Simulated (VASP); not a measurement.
# MgRh (Pm-3m) in VASP: further runs, part 2 of 2

VASP 6.6.1. The steps go on from the part before.

### 5 Single point, PBEsol

File INCAR:

```
  PREC = Accurate
  ENCUT = 520
  EDIFF = 1E-6
  ISMEAR = -1
  SIGMA = 0.05
  LREAL = F
  LASPH = T
  NELM = 60
  ALGO = Normal
  ISIF = 2
  LWAVE = F
  LCHARG = F
  GGA = PS
  NBANDS = 16
```

File KPOINTS:

```
Automatic mesh
0
Gamma
  5 5 5
```

File POSCAR:

```
MgRh
1.0
    3.0992000000      0.0000000000      0.0000000000
    0.0000000000      3.0992000000      0.0000000000
    0.0000000000      0.0000000000      3.0992000000
Mg Rh
1 1
Direct
    0.0000000000      0.0000000000      0.0000000000
    0.5000000000      0.5450000000      0.5000000000
```

Potentials or basis: VASP PAW PBE potentials, release 64 (Mg, Rh_pv).

Run with:

```sh
$ cat potpaw_PBE.64/Mg/POTCAR potpaw_PBE.64/Rh_pv/POTCAR > POTCAR
$ mpirun -np 1 vasp_std > vasp.out
```

OUTCAR:

```text
PREC = Accurate
   ENCUT = 520
   EDIFF = 1E-6
   ISMEAR = -1
   LREAL = F
   LASPH = T
   NELM = 60
   ISIF = 2
   GGA = PS

 ion  position               nearest neighbor table
   1  0.000  0.000  0.000-   2 2.61   2 2.61   2 2.61   2 2.61   2 2.77   2 2.77   2 2.77   2 2.77

   2  0.500  0.545  0.500-   1 2.61   1 2.61   1 2.61   1 2.61   1 2.77   1 2.77   1 2.77   1 2.77

  LATTYP: Found a simple cubic cell.
 ALAT       =     3.0992000000

  Lattice vectors:

 A1 = (   3.0992000000,   0.0000000000,   0.0000000000)
 A2 = (   0.0000000000,   3.0992000000,   0.0000000000)
 A3 = (   0.0000000000,   0.0000000000,   3.0992000000)

Analysis of symmetry for initial positions (statically):
=====================================================================
 Subroutine PRICEL returns:
 Original cell was already a primitive cell.

 Routine SETGRP: Setting up the symmetry group for a
 simple cubic supercell.

 Subroutine GETGRP returns: Found  8 space group operations
 (whereof  8 operations were pure point group operations)
 out of a pool of 48 trial point group operations.

The static configuration has the point symmetry C_4v.

Analysis of symmetry for dynamics (positions and initial velocities):
=====================================================================
 Subroutine PRICEL returns:
 Original cell was already a primitive cell.

 Routine SETGRP: Setting up the symmetry group for a
 simple cubic supercell.

 Subroutine GETGRP returns: Found  8 space group operations
 (whereof  8 operations were pure point group operations)
 out of a pool of 48 trial point group operations.

The dynamic configuration has the point symmetry C_4v.

 Subroutine INISYM returns: Found  8 space group operations
 (whereof  8 operations are pure point group operations),
 and found     1 'primitive' translations

----------------------------------------------------------------------------------------

                                     Primitive cell

  volume of cell :      29.7679

  direct lattice vectors                    reciprocal lattice vectors
     3.099200000  0.000000000  0.000000000     0.322663913  0.000000000  0.000000000
     0.000000000  3.099200000  0.000000000     0.000000000  0.322663913  0.000000000
     0.000000000  0.000000000  3.099200000     0.000000000  0.000000000  0.322663913

  length of vectors
     3.099200000  3.099200000  3.099200000     0.322663913  0.322663913  0.322663913

  position of ions in fractional coordinates (direct lattice)
     0.000000000  0.000000000  0.000000000
     0.500000000  0.545000000  0.500000000

  ion indices of the primitive-cell ions
   primitive index   ion index
                 1           1
                 2           2

----------------------------------------------------------------------------------------

 KPOINTS: Automatic mesh

Automatic generation of k-mesh.
 Grid dimensions read from file:
 generate k-points for:    5    5    5

 Generating k-lattice:

  Cartesian coordinates                     Fractional coordinates (reciprocal lattice)
     0.064532783  0.000000000  0.000000000     0.200000000  0.000000000  0.000000000
     0.000000000  0.064532783  0.000000000     0.000000000  0.200000000  0.000000000
     0.000000000  0.000000000  0.064532783     0.000000000  0.000000000  0.200000000

  Length of vectors
     0.064532783  0.064532783  0.064532783

  Shift w.r.t. Gamma in fractional coordinates (k-lattice)
     0.000000000  0.000000000  0.000000000

 Subroutine IBZKPT returns following result:
 ===========================================

 Found     18 irreducible k-points:

 Following reciprocal coordinates:
            Coordinates               Weight
  0.000000  0.000000  0.000000      1.000000
  0.200000  0.000000  0.000000      4.000000
  0.000000  0.200000  0.000000      2.000000
  0.400000  0.000000  0.000000      4.000000
  0.000000  0.400000  0.000000      2.000000
  0.200000  0.200000  0.000000      8.000000
[... 10 lines left out ...]
  0.400000  0.200000  0.400000      8.000000
  0.400000  0.400000  0.400000      8.000000
   k-points           NKPTS =     18   k-points in BZ     NKDIM =     18   number of bands    NBANDS=     16
   number of dos      NEDOS =    301   number of ions     NIONS =      2
   total plane-waves  NPLWV =  13824
   dimension x,y,z NGX =    24 NGY =   24 NGZ =   24
   dimension x,y,z NGXF=    48 NGYF=   48 NGZF=   48
   ions per type =               1   1
   NGX,Y,Z   is equivalent  to a cutoff of  12.87, 12.87, 12.87 a.u.
   NGXF,Y,Z  is equivalent  to a cutoff of  25.75, 25.75, 25.75 a.u.
 SYSTEM =  unknown system
   PREC   = accura    normal or accurate (medium, high low for compatibility)
   ISTART =      0    job   : 0-new  1-cont  2-samecut
   ICHARG =      2    charge: 1-file 2-atom 10-const
   ISPIN  =      1    spin polarized calculation?
   LNONCOLLINEAR =      F non collinear calculations
   LSORBIT =      F    spin-orbit coupling
   LASPH  =      T    aspherical Exc in radial PAW
   ENCUT  =  520.0 eV  38.22 Ry    6.18 a.u.   5.76  5.76  5.76*2*pi/ulx,y,z
   NELM   =     60;   NELMIN=  2; NELMDL= -5     # of ELM steps
   EDIFF  = 0.1E-05   stopping-criterion for ELM
   LREAL  =      F    real-space projection
   EDIFFG = 0.1E-04   stopping-criterion for IOM
   NSW    =      0    number of steps for IOM
   IBRION =     -1    ionic relax: 0-MD 1-quasi-New 2-CG
   NFREE  =      0    steps in history (QN), initial steepest desc. (CG)
   ISIF   =      2    stress and relaxation
   ISYM   =      2    0-nonsym 1-usesym 2-fastsym
   POTIM  = 0.5000    time-step for ionic-motion
   TEBEG  =    0.0;   TEEND  =   0.0 temperature during run
   PSTRESS=    0.0 pullay stress
   NELECT =      17.0000    total number of electrons
   NUPDOWN=      -1.0000    fix difference up-down
   EMIN   =  10.00;   EMAX   =-10.00  energy-range for DOS
   EFERMI =   0.00;   METHOD = LEGACY
   ISMEAR =    -1;   SIGMA  =   0.05  broadening in eV -4-tet -1-fermi 0-gaus
   EFERMI_NEDOS =   21; number of points for ismear=-14 and -15
   IALGO  =     38    algorithm
   IMIX   =      4    mixing-type and parameters
     AMIX     =   0.40;   BMIX     =  1.00
     AMIX_MAG =   1.60;   BMIX_MAG =  1.00
  volume/ion in A,a.u.               =      14.88       100.44
  Fermi-wavevector in a.u.,A,eV,Ry     =   1.358235  2.566692 25.100054  1.844802
  Thomas-Fermi vector in A             =   2.485085
   LORBIT       =      0    0 simple, 1 ext, 2 COOP (PROOUT), +10 PAW based schemes
   GGA     = PS    functional components
   LHFCALC =     F    Hartree Fock is set to
   AEXX    =    0.0000 exact exchange contribution
   IVDW    =     0    specifies the selected vdW correction
   LEPSILON=     F    determine dielectric tensor
   LRPA    =     F    only Hartree local field effects (RPA)
 non-spin polarized calculation
  energy-cutoff  :      520.00
  volume of cell :       29.77
 maximum number of plane-waves:       812
 NGX is ok and might be reduce to    24
   NGX = 11   NGY = 11   NGZ = 11

 number of electron      17.0000008 magnetization

 Free energy of the ion-electron system (eV)
  ---------------------------------------------------
  ext. energy  EPLUGINS =         0.00000000
  ---------------------------------------------------
  free energy    TOTEN  =       -10.46019010 eV

  energy without entropy =      -10.42946436  energy(sigma->0) =      -10.44482723

 E-fermi :   6.4918     XC(G=0): -11.8157

 val. band max:        6.4656622470   @ k =   0.4000   0.0000   0.0000
 cond. band min:       6.6252718272   @ k =   0.4000   0.4000   0.4000
 fundamental gap:      0.1596095802
 Fermi energy:         6.4918241255

 k-point     1 :       0.0000    0.0000    0.0000
  band No.  band energies     occupation
      1     -38.6051      2.00000
      2     -38.6051      2.00000
      3     -38.6045      2.00000
      4      -0.4036      2.00000
      5       3.6191      2.00000
      6       3.6344      2.00000
[... 8 lines left out ...]
     15      23.2444      0.00000
     16      26.7454      0.00000
[... 305 lines left out ...]
 k-point    18 :       0.4000    0.4000    0.4000
  band No.  band energies     occupation
      1     -38.6725      2.00000
      2     -38.6723      2.00000
      3     -38.6715      2.00000
      4       3.3907      2.00000
      5       3.7083      2.00000
      6       3.7158      2.00000
[... 8 lines left out ...]
     15      16.8203      0.00000
     16      19.5852      0.00000

------------------------ aborting loop because EDIFF is reached ----------------------------------------

  FORCE on cell =-STRESS in cart. coord.  units (eV):
  Direction    XX          YY          ZZ          XY          YZ          ZX
  --------------------------------------------------------------------------------------
  -------------------------------------------------------------------------------------
  Total        0.0863556     -0.1282979      0.0863556      0.0000000      0.0000000     -0.0000000
  in kB        4.6478537     -6.9052791      4.6478537      0.0000000      0.0000000     -0.0000000
  external PRESSURE =       0.7968094 kB  Pullay stress =       0.0000000 kB

 VOLUME and BASIS-vectors are now :
 -----------------------------------------------------------------------------
  energy-cutoff  :      520.00
  volume of cell :       29.77
      direct lattice vectors                 reciprocal lattice vectors
     3.099200000  0.000000000  0.000000000     0.322663913  0.000000000  0.000000000
     0.000000000  3.099200000  0.000000000     0.000000000  0.322663913  0.000000000
     0.000000000  0.000000000  3.099200000     0.000000000  0.000000000  0.322663913

 POSITION                                       TOTAL-FORCE (eV/Angst)
 -----------------------------------------------------------------------------------
      0.00000      0.00000      0.00000         0.000000      0.815842     -0.000000
      1.54960      1.68906      1.54960         0.000000     -0.815842      0.000000
 -----------------------------------------------------------------------------------
    total drift:                                0.000000     -0.000188      0.000003

  FREE ENERGIE OF THE ION-ELECTRON SYSTEM (eV)
  ---------------------------------------------------
  free  energy   TOTEN  =       -10.4601901045 eV

  energy  without entropy=      -10.4294643603  energy(sigma->0) =      -10.44482723
```

OSZICAR:

```text
N       E                     dE             d eps       ncg     rms          rms(c)
DAV:   1     0.115608992573E+03    0.11561E+03   -0.10018E+04   624   0.101E+03
DAV:   2    -0.906275066045E+01   -0.12467E+03   -0.11818E+03   632   0.288E+02
DAV:   3    -0.108295853187E+02   -0.17668E+01   -0.17635E+01   704   0.371E+01
DAV:   4    -0.108403343646E+02   -0.10749E-01   -0.10748E-01   704   0.295E+00
DAV:   5    -0.108404923484E+02   -0.15798E-03   -0.15798E-03   736   0.372E-01    0.628E+00
DAV:   6    -0.105672272040E+02    0.27327E+00   -0.14371E+00   656   0.134E+01    0.212E+00
DAV:   7    -0.104754998576E+02    0.91727E-01   -0.20128E-01   656   0.531E+00    0.133E+00
DAV:   8    -0.104612969974E+02    0.14203E-01   -0.15922E-02   728   0.138E+00    0.198E-01
DAV:   9    -0.104602145721E+02    0.10824E-02   -0.11553E-03   720   0.377E-01    0.505E-02
DAV:  10    -0.104601945245E+02    0.20048E-04   -0.72455E-05   752   0.757E-02    0.141E-02
DAV:  11    -0.104601915750E+02    0.29495E-05   -0.21053E-05   672   0.536E-02    0.104E-02
DAV:  12    -0.104601901224E+02    0.14526E-05   -0.27380E-06   720   0.193E-02    0.103E-03
DAV:  13    -0.104601901045E+02    0.17937E-07   -0.66775E-08   400   0.254E-03
   1 F= -.10460190E+02 E0= -.10444827E+02  d E =-.307257E-01
```

It took 5.1 s on 1 thread of AMD EPYC 9R45 (Zen 5), shared host; peak memory 0.11 GiB.

Results:

* Free energy: -10.4602 eV
* Pressure: 0.1 GPa
* Largest force: 0.816 eV/Å
* Band gap on the k mesh: none (metal or under the smearing width)

Forces on the atoms (eV/Å):
```
Mg   0.000  0.816  0.000
Rh   0.000 -0.816  0.000
```

Caveat: the k mesh is coarse (spacing up to 0.41 Å⁻¹), so the values aren't converged; the PAW data sets were made with another functional, which shifts forces and pressure a little.

### 6 Single point, PBEsol

File INCAR:

```
SYSTEM = MgRh
PREC = Accurate
ENCUT = 520
EDIFF = 1E-7
ISMEAR = -1
SIGMA = 0.05
LREAL = .FALSE.
LASPH = .TRUE.
NELM = 100
ALGO = Normal
ISIF = 2
LWAVE = .FALSE.
LCHARG = .TRUE.
GGA = PS
LELF = .TRUE.
LVHAR = .TRUE.
NBANDS = 16
```

File KPOINTS:

```
Automatic mesh
0
G
  5 5 5
  0 0 0
```

POSCAR: that of step 5 with these lines changed.

```diff
@@ -9,2 +9,2 @@
     0.0000000000      0.0000000000      0.0000000000
-    0.5000000000      0.5450000000      0.5000000000
+    0.5000000000      0.5600000000      0.5000000000
```

Potentials or basis: VASP PAW PBE potentials, release 64 (Mg, Rh_pv).

Run with:

```sh
$ cat potpaw_PBE.64/Mg/POTCAR potpaw_PBE.64/Rh_pv/POTCAR > POTCAR
$ mpirun -np 1 vasp_std > vasp.out
```

It took 5.9 s on 1 thread of AMD EPYC 9R45 (Zen 5), shared host; peak memory 0.11 GiB.

Results (log left out):

```yaml
Free_energy: -10.4161 eV
Pressure: 0.7 GPa
Largest_force: 1.082 eV/Å
Band_gap_on_the_k_mesh: none (metal or under the smearing width)
```

Forces in eV/Å, atoms in the order of the input:
```
Mg   0.000  1.082  0.000
Rh   0.000 -1.082  0.000
```

Stress tensor (GPa, compression positive):
```
 1.41  0.00  0.00
 0.00 -0.66  0.00
 0.00  0.00  1.41
```

Levels at points of the mesh, in eV from the Fermi level:
```csv
k point,band 5,band 6,band 7,band 8,band 9,band 10,band 11,band 12,band 13,band 14
"(0.00, 0.00, 0.00)",-2.88,-2.86,-0.17,-0.14,-0.14,8.38,8.45,8.45,11.62,11.73
```

Caveat: the k mesh is coarse (spacing up to 0.41 Å⁻¹), so the values aren't converged; the PAW data sets were made with another functional, which shifts forces and pressure a little.
